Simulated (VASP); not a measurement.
# CrClO in VASP: notebook, part 2 of 2

VASP 6.6.1. Earlier steps stand in the parts before.

### Step 5. Single point, HSE06, collinear spin, ferromagnetic start

POSCAR reads:

```
CrClO                                   
1.0
    3.1900756200      0.0000000000      0.0000000000
    0.0000000000      3.8665605400      0.0000000000
    0.0000000000      0.0000000000     23.0669588340
  Cr              Cl              O             
     2     2     2
Direct
     0.5000000000000000    0.5000000000000000    0.4627030077750362
     0.0000000000000000    0.0000000000000000    0.5372969922249640
     0.0000000000000000    0.5000000000000000    0.3889173590621189
     0.5000000000000000    0.0000000000000000    0.6110826409378812
     0.5000000000000000    0.0000000000000000    0.4822262927312912
     0.0000000000000000    0.5000000000000000    0.5177737072687086
```

INCAR.step1 reads:

```
ALGO = Normal
DIPOL = 0.5 0.5 0.500
EDIFF = 1E-5
ENCUT = 520
GGA = PE
IDIPOL = 3
ISIF = 2
ISMEAR = 0
ISPIN = 2
KPAR = 4
LASPH = T
LCHARG = F
LDIPOL = T
LMAXMIX = 4
LORBIT = 11
LREAL = F
LVACPOTAV = T
LVHAR = T
LWAVE = T
MAGMOM = 3 3 0 0 0 0
NBANDS = 38
NELM = 120
PREC = Accurate
SIGMA = 0.05
```

INCAR.step2 reads:

```
ALGO = Normal
DIPOL = 0.5 0.5 0.500
EDIFF = 1E-7
ENCUT = 520
GGA = PE
HFSCREEN = 0.2
IDIPOL = 3
ISIF = 2
ISMEAR = 0
ISPIN = 2
ISTART = 1
KPAR = 4
LASPH = T
LCHARG = F
LDIPOL = T
LHFCALC = T
LMAXMIX = 4
LORBIT = 11
LREAL = F
LVACPOTAV = T
LVHAR = T
LWAVE = F
MAGMOM = 3 3 0 0 0 0
NBANDS = 38
NELM = 120
PREC = Accurate
PRECFOCK = Fast
SIGMA = 0.05
```

KPOINTS reads:

```
k-points
0
Gamma
  6 6 1
```

Potentials or basis: VASP PAW PBE potentials, release 64 (Cr_pv, Cl, O).

The run is started by

```bash
$ cat potpaw_PBE.64/Cr_pv/POTCAR potpaw_PBE.64/Cl/POTCAR potpaw_PBE.64/O/POTCAR > POTCAR
$ cp INCAR.step1 INCAR
$ mpirun -np 4 vasp_std > vasp.out
$ cp INCAR.step2 INCAR
$ mpirun -np 4 vasp_std > vasp.out
```

OUTCAR:

```text
EDIFF = 1E-7
   ENCUT = 520
   GGA = PE
   HFSCREEN = 0.2
   ISIF = 2
   ISMEAR = 0
   ISPIN = 2
   ISTART = 1
   LASPH = T
   LHFCALC = T
   LORBIT = 11
   LREAL = F
   NELM = 120
   PREC = Accurate
   PRECFOCK = Fast

 ion  position               nearest neighbor table
   1  0.500  0.500  0.463-   5 1.99   5 1.99   6 2.04   6 2.04   3 2.33   3 2.33   2 3.04   2 3.04
                             2 3.04   2 3.04
   2  0.000  0.000  0.537-   6 1.99   6 1.99   5 2.04   5 2.04   4 2.33   4 2.33   1 3.04   1 3.04
                             1 3.04   1 3.04
   3  0.000  0.500  0.389-   1 2.33   1 2.33
   4  0.500  0.000  0.611-   2 2.33   2 2.33
   5  0.500  0.000  0.482-   1 1.99   1 1.99   2 2.04   2 2.04
   6  0.000  0.500  0.518-   2 1.99   2 1.99   1 2.04   1 2.04

  LATTYP: Found a simple orthorhombic cell.
 ALAT       =     3.1900756200
 B/A-ratio  =     1.2120592113
 C/A-ratio  =     7.2308501684

  Lattice vectors:

 A1 = (   3.1900756200,   0.0000000000,   0.0000000000)
 A2 = (   0.0000000000,   3.8665605400,   0.0000000000)
 A3 = (   0.0000000000,   0.0000000000,  23.0669588340)

Analysis of symmetry for initial positions (statically):
=====================================================================
 Subroutine PRICEL returns:
 Original cell was already a primitive cell.

 Routine SETGRP: Setting up the symmetry group for a
 simple orthorhombic supercell.

 Subroutine GETGRP returns: Found  8 space group operations
 (whereof  4 operations were pure point group operations)
 out of a pool of  8 trial point group operations.

The static configuration has the point symmetry C_2v.
 The point group associated with its full space group is D_2h.

Analysis of symmetry for dynamics (positions and initial velocities):
=====================================================================
 Subroutine PRICEL returns:
 Original cell was already a primitive cell.

 Routine SETGRP: Setting up the symmetry group for a
[... 191 lines left out ...]
  band No.  band energies     occupation
      1     -51.8696      1.00000
      2     -51.8507      1.00000
      3     -51.8407      1.00000
      4     -51.8167      1.00000
      5     -51.8044      1.00000
      6     -51.7890      1.00000
[... 629 lines left out ...]
     36       4.7594      0.00000
     37       6.2251      0.00000
 Fermi energy:        -4.1551483257

 spin component 2

 k-point     1 :       0.0000    0.0000    0.0000
  band No.  band energies     occupation
      1     -47.7933      1.00000
      2     -47.7572      1.00000
      3     -47.7443      1.00000
      4     -47.7131      1.00000
      5     -47.6768      1.00000
      6     -47.6420      1.00000
[... 629 lines left out ...]
     36       6.6973      0.00000
     37       7.9359      0.00000
 [bands above 37 left out]

------------------------ aborting loop because EDIFF is reached ----------------------------------------

  FORCE on cell =-STRESS in cart. coord.  units (eV):
  Direction    XX          YY          ZZ          XY          YZ          ZX
  --------------------------------------------------------------------------------------
  -------------------------------------------------------------------------------------
  Total       -0.8013532     -0.6395960     -1.5934652      0.0000000      0.0000000      0.0000000
  in kB       -4.5125126     -3.6016390     -8.9729871      0.0000000      0.0000000      0.0000000
  external PRESSURE =      -5.6957129 kB  Pullay stress =       0.0000000 kB

 VOLUME and BASIS-vectors are now :
 -----------------------------------------------------------------------------
  energy-cutoff  :      520.00
  volume of cell :      284.52
      direct lattice vectors                 reciprocal lattice vectors
     3.190075620  0.000000000  0.000000000     0.313472193  0.000000000  0.000000000
     0.000000000  3.866560540  0.000000000     0.000000000  0.258627788  0.000000000
     0.000000000  0.000000000 23.066958834     0.000000000  0.000000000  0.043352052

 POSITION                                       TOTAL-FORCE (eV/Angst)
 -----------------------------------------------------------------------------------
      1.59504      1.93328     10.67315         0.000000      0.000000      0.293005
      0.00000      0.00000     12.39381         0.000000      0.000000     -0.293005
      0.00000      1.93328      8.97114         0.000000      0.000000      0.174796
      1.59504      0.00000     14.09582         0.000000      0.000000     -0.174796
      1.59504      0.00000     11.12349         0.000000      0.000000      0.112351
      0.00000      1.93328     11.94346         0.000000      0.000000     -0.112351
 -----------------------------------------------------------------------------------
    total drift:                                0.000000     -0.000000      0.000006

  FREE ENERGIE OF THE ION-ELECTRON SYSTEM (eV)
  ---------------------------------------------------
  free  energy   TOTEN  =       -56.5146968148 eV

  energy  without entropy=      -56.5146968148  energy(sigma->0) =      -56.51469681

 vacuum level on the upper side and lower side of the slab         3.306         3.306

 total charge

# of ion       s       p       d       tot
------------------------------------------
    1        0.312   6.323   3.938  10.573
    2        0.312   6.323   3.938  10.573
    3        1.596   3.566   0.000   5.162
    4        1.596   3.566   0.000   5.162
    5        1.559   3.530   0.000   5.089
    6        1.559   3.530   0.000   5.089
--------------------------------------------------
tot          6.933  26.838   7.876  41.647

 magnetization (x)

# of ion       s       p       d       tot
------------------------------------------
    1        0.034   0.033   2.852   2.918
    2        0.034   0.033   2.852   2.918
    3       -0.000  -0.017   0.000  -0.017
    4       -0.000  -0.017   0.000  -0.017
    5       -0.003  -0.015   0.000  -0.018
    6       -0.003  -0.015   0.000  -0.018
--------------------------------------------------
tot          0.060   0.001   5.704   5.765
```

Wall time 84 min (4 MPI ranks of Intel Xeon 6975P-C (Granite Rapids), shared host); peak memory 0.86 GiB.

What came out:

| Property | Result |
| --- | --- |
| Free energy | -56.5147 eV |
| Largest force | 0.293 eV/Å |
| Band gap on the k mesh | 3.35 eV, indirect (least direct gap 3.52 eV) |
| Net moment | 6.00 μB per cell |
| Site moments | Cr +2.92; Cl -0.02; O -0.02 μB |
| Valence electrons inside the program's atomic spheres | Cr 10.57; Cl 5.16; O 5.09 |
| Ionisation potential of the upper face | 7.67 eV |

Forces in eV/Å, atoms in the order of the input:
```
Cr   0.000  0.000  0.293
Cr   0.000  0.000 -0.293
Cl   0.000  0.000  0.175
Cl   0.000  0.000 -0.175
O    0.000  0.000  0.112
O    0.000  0.000 -0.112
```

Caveat: the PAW data sets were made with another functional, which shifts forces and pressure a little; only a ferromagnetic start was run, and an antiferromagnetic order may lie lower in energy.

### Step 6. Overview

| task | level | spin | cell | k mesh | grid for exact exchange (PRECFOCK) | screening parameter | gap on the mesh (eV) | moment (μB) |
| --- | --- | --- | --- | --- | --- | --- | --- | --- |
| relaxation of the atoms | PBE | collinear, ferromagnetic start | atoms relaxed | 10 × 10 × 1 | - | - | 0.71 | 6.00 |
| single point | PBE | collinear, ferromagnetic start | as given | 14 × 12 × 1 | - | - | 0.71 | 6.00 |
| single point | PBE | collinear, ferromagnetic start, SOC | as given | 10 × 10 × 1 | - | - | - | 6.00 |
| single point | HSE06 | collinear, ferromagnetic start | as given | 6 × 6 × 1 | Fast | 0.2 1/A | 3.35 | 6.00 |

Alike in all rows: potentials or basis VASP PAW PBE potentials, release 64 (Cr_pv, Cl, O); cutoff (eV) 520; smearing gaussian 0.05 eV.

Caveats: without dispersion, layers of such crystals drift apart on relaxing, which shifts levels and gaps (some runs); volumes and pressures include the vacuum (some runs); the PAW data sets were made with another functional, which shifts forces and pressure a little (some runs).

Total energies depend on the potentials used, so only differences within one code and one set of settings carry meaning.
